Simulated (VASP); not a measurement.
# Na2AgSbCl6 (Fm-3m) in VASP: single point with PBEsol

Aim: the single point of Na2AgSbCl6 with PBEsol.

Program: VASP 6.6.1. These are calculated values, not measurements. Logs are shortened: lines on timing, memory, paths and dates and some standing lists are left out, and cuts for length are marked.

**1. The cell of the first run**

Symmetry: Fm-3m, No. 225, cubic system. Conventional cell: a = 10.429 Å, b = 10.429 Å, c = 10.429 Å, α = 90.00°, β = 90.00°, γ = 90.00°. Within 4.8 Å of Na (site symmetry -43m) lie 12 Cl at 3.69 Å and 4 Ag at 4.52 Å and 4 Sb at 4.52 Å. Within 3.4 Å of Ag (site symmetry m-3m) lie 6 Cl at 2.60 Å. Sb (site symmetry m-3m) has 6 Cl at 2.62 Å within 3.5 Å. Within 3.4 Å of Cl (site symmetry 4mm) lie 1 Ag at 2.60 Å and 1 Sb at 2.62 Å.

**2. Single point, PBEsol**

Input file INCAR:

```
PREC     = Accurate       # precision mode
ENCUT    = 520            # plane-wave cutoff, eV
EDIFF    = 1E-6           # SCF threshold, eV
ISMEAR   = 0              # smearing method
SIGMA    = 0.05           # smearing width, eV
LREAL    = F              # projectors in reciprocal space
LASPH    = T              # aspherical terms in the spheres
NELM     = 80             # most SCF steps
ALGO     = Normal         # electronic algorithm
ISIF     = 2              # what is computed and relaxed
LWAVE    = F              # write WAVECAR
LCHARG   = F              # write CHGCAR
GGA      = PS             # functional
NBANDS   = 47             # bands
```

Input file KPOINTS:

```
Automatic mesh
0
Gamma
  6 6 6
```

Input file POSCAR:

```
Na2AgSbCl6
1.0
    0.0000000000      5.2144239108      5.2144239108
    5.2144239108      0.0000000000      5.2144239108
    5.2144239108      5.2144239108      0.0000000000
Na Ag Sb Cl
2 1 1 6
Direct
    0.7500000000      0.7500000000      0.7500000000
    0.2500000000      0.2500000000      0.2500000000
    0.5000000000      0.5000000000      0.5000000000
    0.0000000000      0.0000000000      0.0000000000
    0.7489547354      0.2510452646      0.2510452646
    0.2510452646      0.2510452646      0.7489547354
    0.2510452646      0.7489547354      0.7489547354
    0.2510452646      0.7489547354      0.2510452646
    0.7489547354      0.2510452646      0.7489547354
    0.7489547354      0.7489547354      0.2510452646
```

Potentials or basis: VASP PAW PBE potentials, release 64 (Na_pv, Ag, Sb, Cl).

Command:

```
$ cat potpaw_PBE.64/Na_pv/POTCAR potpaw_PBE.64/Ag/POTCAR potpaw_PBE.64/Sb/POTCAR potpaw_PBE.64/Cl/POTCAR > POTCAR
$ mpirun -np 1 vasp_std > vasp.out
```

OUTCAR:

```text
PREC = Accurate
   ENCUT = 520
   EDIFF = 1E-6
   ISMEAR = 0
   LREAL = F
   LASPH = T
   NELM = 80
   ISIF = 2
   GGA = PS

 ion  position               nearest neighbor table
   1  0.750  0.750  0.750-
   2  0.250  0.250  0.250-
   3  0.500  0.500  0.500-   5 2.60   6 2.60   7 2.60   8 2.60   9 2.60  10 2.60
   4  0.000  0.000  0.000-   5 2.62   6 2.62   7 2.62   8 2.62   9 2.62  10 2.62
   5  0.749  0.251  0.251-   3 2.60   4 2.62
   6  0.251  0.251  0.749-   3 2.60   4 2.62
   7  0.251  0.749  0.749-   3 2.60   4 2.62
   8  0.251  0.749  0.251-   3 2.60   4 2.62
   9  0.749  0.251  0.749-   3 2.60   4 2.62
  10  0.749  0.749  0.251-   3 2.60   4 2.62

  LATTYP: Found a face centered cubic cell.
 ALAT       =    10.4288478216

  Lattice vectors:

 A1 = (   0.0000000000,   5.2144239108,   5.2144239108)
 A2 = (   5.2144239108,   0.0000000000,   5.2144239108)
 A3 = (   5.2144239108,   5.2144239108,   0.0000000000)

Analysis of symmetry for initial positions (statically):
=====================================================================
 Subroutine PRICEL returns:
 Original cell was already a primitive cell.

 Routine SETGRP: Setting up the symmetry group for a
 face centered cubic supercell.

 Subroutine GETGRP returns: Found 48 space group operations
 (whereof 48 operations were pure point group operations)
 out of a pool of 48 trial point group operations.

The static configuration has the point symmetry O_h .

Analysis of symmetry for dynamics (positions and initial velocities):
=====================================================================
 Subroutine PRICEL returns:
 Original cell was already a primitive cell.

 Routine SETGRP: Setting up the symmetry group for a
 face centered cubic supercell.

 Subroutine GETGRP returns: Found 48 space group operations
 (whereof 48 operations were pure point group operations)
 out of a pool of 48 trial point group operations.

The dynamic configuration has the point symmetry O_h .

 Subroutine INISYM returns: Found 48 space group operations
 (whereof 48 operations are pure point group operations),
 and found     1 'primitive' translations

----------------------------------------------------------------------------------------

                                     Primitive cell

  volume of cell :     283.5626

  direct lattice vectors                    reciprocal lattice vectors
     0.000000000  5.214423911  5.214423911    -0.095887870  0.095887870  0.095887870
     5.214423911  0.000000000  5.214423911     0.095887870 -0.095887870  0.095887870
     5.214423911  5.214423911  0.000000000     0.095887870  0.095887870 -0.095887870

  length of vectors
     7.374309015  7.374309015  7.374309015     0.166082662  0.166082662  0.166082662

  position of ions in fractional coordinates (direct lattice)
     0.750000000  0.750000000  0.750000000
     0.250000000  0.250000000  0.250000000
     0.500000000  0.500000000  0.500000000
     0.000000000  0.000000000  0.000000000
     0.748954735  0.251045265  0.251045265
     0.251045265  0.251045265  0.748954735
     0.251045265  0.748954735  0.748954735
     0.251045265  0.748954735  0.251045265
     0.748954735  0.251045265  0.748954735
     0.748954735  0.748954735  0.251045265

  ion indices of the primitive-cell ions
   primitive index   ion index
                 1           1
                 2           2
                 3           3
                 4           4
                 5           5
                 6           6
                 7           7
                 8           8
                 9           9
                10          10

----------------------------------------------------------------------------------------

 KPOINTS: Automatic mesh

Automatic generation of k-mesh.
 Grid dimensions read from file:
 generate k-points for:    6    6    6

 Generating k-lattice:

  Cartesian coordinates                     Fractional coordinates (reciprocal lattice)
    -0.015981312  0.015981312  0.015981312     0.166666667  0.000000000  0.000000000
     0.015981312 -0.015981312  0.015981312     0.000000000  0.166666667  0.000000000
     0.015981312  0.015981312 -0.015981312     0.000000000  0.000000000  0.166666667

  Length of vectors
     0.027680444  0.027680444  0.027680444

  Shift w.r.t. Gamma in fractional coordinates (k-lattice)
     0.000000000  0.000000000  0.000000000

 Subroutine IBZKPT returns following result:
 ===========================================

 Found     16 irreducible k-points:

 Following reciprocal coordinates:
            Coordinates               Weight
  0.000000  0.000000  0.000000      1.000000
  0.166667  0.000000  0.000000      8.000000
  0.333333  0.000000  0.000000      8.000000
  0.500000  0.000000  0.000000      4.000000
  0.166667  0.166667  0.000000      6.000000
  0.333333  0.166667  0.000000     24.000000
[... 8 lines left out ...]
 -0.333333  0.333333  0.166667     24.000000
 -0.333333  0.500000  0.166667     12.000000
   k-points           NKPTS =     16   k-points in BZ     NKDIM =     16   number of bands    NBANDS=     47
   number of dos      NEDOS =    301   number of ions     NIONS =     10
   total plane-waves  NPLWV = 175616
   dimension x,y,z NGX =    56 NGY =   56 NGZ =   56
   dimension x,y,z NGXF=   112 NGYF=  112 NGZF=  112
   ions per type =               2   1   1   6
   NGX,Y,Z   is equivalent  to a cutoff of  12.62, 12.62, 12.62 a.u.
   NGXF,Y,Z  is equivalent  to a cutoff of  25.25, 25.25, 25.25 a.u.
 SYSTEM =  unknown system
   PREC   = accura    normal or accurate (medium, high low for compatibility)
   ISTART =      0    job   : 0-new  1-cont  2-samecut
   ICHARG =      2    charge: 1-file 2-atom 10-const
   ISPIN  =      1    spin polarized calculation?
   LNONCOLLINEAR =      F non collinear calculations
   LSORBIT =      F    spin-orbit coupling
   LASPH  =      T    aspherical Exc in radial PAW
   ENCUT  =  520.0 eV  38.22 Ry    6.18 a.u.  13.71 13.71 13.71*2*pi/ulx,y,z
   NELM   =     80;   NELMIN=  2; NELMDL= -5     # of ELM steps
   EDIFF  = 0.1E-05   stopping-criterion for ELM
   LREAL  =      F    real-space projection
   EDIFFG = 0.1E-04   stopping-criterion for IOM
   NSW    =      0    number of steps for IOM
   IBRION =     -1    ionic relax: 0-MD 1-quasi-New 2-CG
   NFREE  =      0    steps in history (QN), initial steepest desc. (CG)
   ISIF   =      2    stress and relaxation
   ISYM   =      2    0-nonsym 1-usesym 2-fastsym
   POTIM  = 0.5000    time-step for ionic-motion
   TEBEG  =    0.0;   TEEND  =   0.0 temperature during run
   PSTRESS=    0.0 pullay stress
   NELECT =      72.0000    total number of electrons
   NUPDOWN=      -1.0000    fix difference up-down
   EMIN   =  10.00;   EMAX   =-10.00  energy-range for DOS
   EFERMI =   0.00;   METHOD = LEGACY
   ISMEAR =     0;   SIGMA  =   0.05  broadening in eV -4-tet -1-fermi 0-gaus
   EFERMI_NEDOS =   21; number of points for ismear=-14 and -15
   IALGO  =     38    algorithm
   IMIX   =      4    mixing-type and parameters
     AMIX     =   0.40;   BMIX     =  1.00
     AMIX_MAG =   1.60;   BMIX_MAG =  1.00
  volume/ion in A,a.u.               =      28.36       191.36
  Fermi-wavevector in a.u.,A,eV,Ry     =   1.036659  1.959002 14.621668  1.074662
  Thomas-Fermi vector in A             =   2.171060
   LORBIT       =      0    0 simple, 1 ext, 2 COOP (PROOUT), +10 PAW based schemes
   GGA     = PS    functional components
   LHFCALC =     F    Hartree Fock is set to
   AEXX    =    0.0000 exact exchange contribution
   IVDW    =     0    specifies the selected vdW correction
   LEPSILON=     F    determine dielectric tensor
   LRPA    =     F    only Hartree local field effects (RPA)
 non-spin polarized calculation
 Gauss-broadening in eV      SIGMA  =   0.05
  energy-cutoff  :      520.00
  volume of cell :      283.56
 maximum number of plane-waves:      7727
   NGX = 27   NGY = 27   NGZ = 27

 number of electron      72.0000013 magnetization

 Free energy of the ion-electron system (eV)
  ---------------------------------------------------
  ext. energy  EPLUGINS =         0.00000000
  ---------------------------------------------------
  free energy    TOTEN  =       -32.75394518 eV

  energy without entropy =      -32.75394518  energy(sigma->0) =      -32.75394518

 E-fermi :   2.5059     XC(G=0):  -7.9259

 val. band max:        2.1993806719   @ k =   0.5000   0.5000   0.0000
 cond. band min:       3.2487300630   @ k =   0.5000   0.0000   0.0000
 fundamental gap:      1.0493493911
 Fermi energy:         2.5058709818

 k-point     1 :       0.0000    0.0000    0.0000
  band No.  band energies     occupation
      1     -22.8188      2.00000
      2     -22.8188      2.00000
      3     -22.8188      2.00000
      4     -22.8186      2.00000
      5     -22.8186      2.00000
      6     -22.8186      2.00000
[... 39 lines left out ...]
     46       8.4505      0.00000
     47       8.4505      0.00000

 k-point     2 :       0.1667    0.0000    0.0000
  band No.  band energies     occupation
      1     -22.8188      2.00000
      2     -22.8188      2.00000
      3     -22.8188      2.00000
      4     -22.8186      2.00000
      5     -22.8186      2.00000
      6     -22.8186      2.00000
[... 39 lines left out ...]
     46       8.4176      0.00000
     47       8.5147      0.00000

 k-point     3 :       0.3333    0.0000    0.0000
  band No.  band energies     occupation
      1     -22.8187      2.00000
      2     -22.8187      2.00000
      3     -22.8187      2.00000
      4     -22.8186      2.00000
      5     -22.8186      2.00000
      6     -22.8186      2.00000
[... 639 lines left out ...]
     46       7.8827      0.00000
     47       8.3608      0.00000

 k-point    16 :      -0.3333    0.5000    0.1667
  band No.  band energies     occupation
      1     -22.8189      2.00000
      2     -22.8188      2.00000
      3     -22.8188      2.00000
      4     -22.8186      2.00000
      5     -22.8185      2.00000
      6     -22.8185      2.00000
[... 39 lines left out ...]
     46       8.0445      0.00000
     47       8.1943      0.00000

------------------------ aborting loop because EDIFF is reached ----------------------------------------

  FORCE on cell =-STRESS in cart. coord.  units (eV):
  Direction    XX          YY          ZZ          XY          YZ          ZX
  --------------------------------------------------------------------------------------
  -------------------------------------------------------------------------------------
  Total       -0.1394293     -0.1394293     -0.1394293     -0.0000000      0.0000000      0.0000000
  in kB       -0.7877995     -0.7877995     -0.7877995     -0.0000000      0.0000000      0.0000000
  external PRESSURE =      -0.7877995 kB  Pullay stress =       0.0000000 kB

 VOLUME and BASIS-vectors are now :
 -----------------------------------------------------------------------------
  energy-cutoff  :      520.00
  volume of cell :      283.56
      direct lattice vectors                 reciprocal lattice vectors
     0.000000000  5.214423911  5.214423911    -0.095887870  0.095887870  0.095887870
     5.214423911  0.000000000  5.214423911     0.095887870 -0.095887870  0.095887870
     5.214423911  5.214423911  0.000000000     0.095887870  0.095887870 -0.095887870

 POSITION                                       TOTAL-FORCE (eV/Angst)
 -----------------------------------------------------------------------------------
      7.82164      7.82164      7.82164         0.000000      0.000000     -0.000000
      2.60721      2.60721      2.60721         0.000000      0.000000      0.000000
      5.21442      5.21442      5.21442         0.000000      0.000000     -0.000000
      0.00000      0.00000      0.00000         0.000000      0.000000     -0.000000
      2.61811      5.21442      5.21442        -0.006929      0.000000      0.000000
      5.21442      5.21442      2.61811         0.000000      0.000000     -0.006929
      7.81073      5.21442      5.21442         0.006929      0.000000      0.000000
      5.21442      2.61811      5.21442         0.000000     -0.006929      0.000000
      5.21442      7.81073      5.21442         0.000000      0.006929      0.000000
      5.21442      5.21442      7.81073         0.000000      0.000000      0.006929
 -----------------------------------------------------------------------------------
    total drift:                                0.000000     -0.000000      0.000000

  FREE ENERGIE OF THE ION-ELECTRON SYSTEM (eV)
  ---------------------------------------------------
  free  energy   TOTEN  =       -32.7539451814 eV

  energy  without entropy=      -32.7539451814  energy(sigma->0) =      -32.75394518
```

Wall time 2.8 min (1 thread of Intel Xeon Platinum 8488C (Sapphire Rapids), shared host); peak memory 0.54 GiB.

Results:

```yaml
Free_energy: -32.7539 eV
Pressure: -0.1 GPa
Largest_force: 0.007 eV/Å
Band_gap_on_the_k_mesh: 1.05 eV, indirect (least direct gap 2.26 eV)
```

Forces in eV/Å, atoms in the order of the input:
```
Na   0.000  0.000  0.000
Na   0.000  0.000  0.000
Ag   0.000  0.000  0.000
Sb   0.000  0.000  0.000
Cl  -0.007  0.000  0.000
Cl   0.000  0.000 -0.007
Cl   0.007  0.000  0.000
Cl   0.000 -0.007  0.000
Cl   0.000  0.007  0.000
Cl   0.000  0.000  0.007
```

Caveat: the PAW data sets were made with another functional, which shifts forces and pressure a little; spin-orbit coupling is left out, which moves the levels of the heavy elements. A k mesh can miss the band edges.
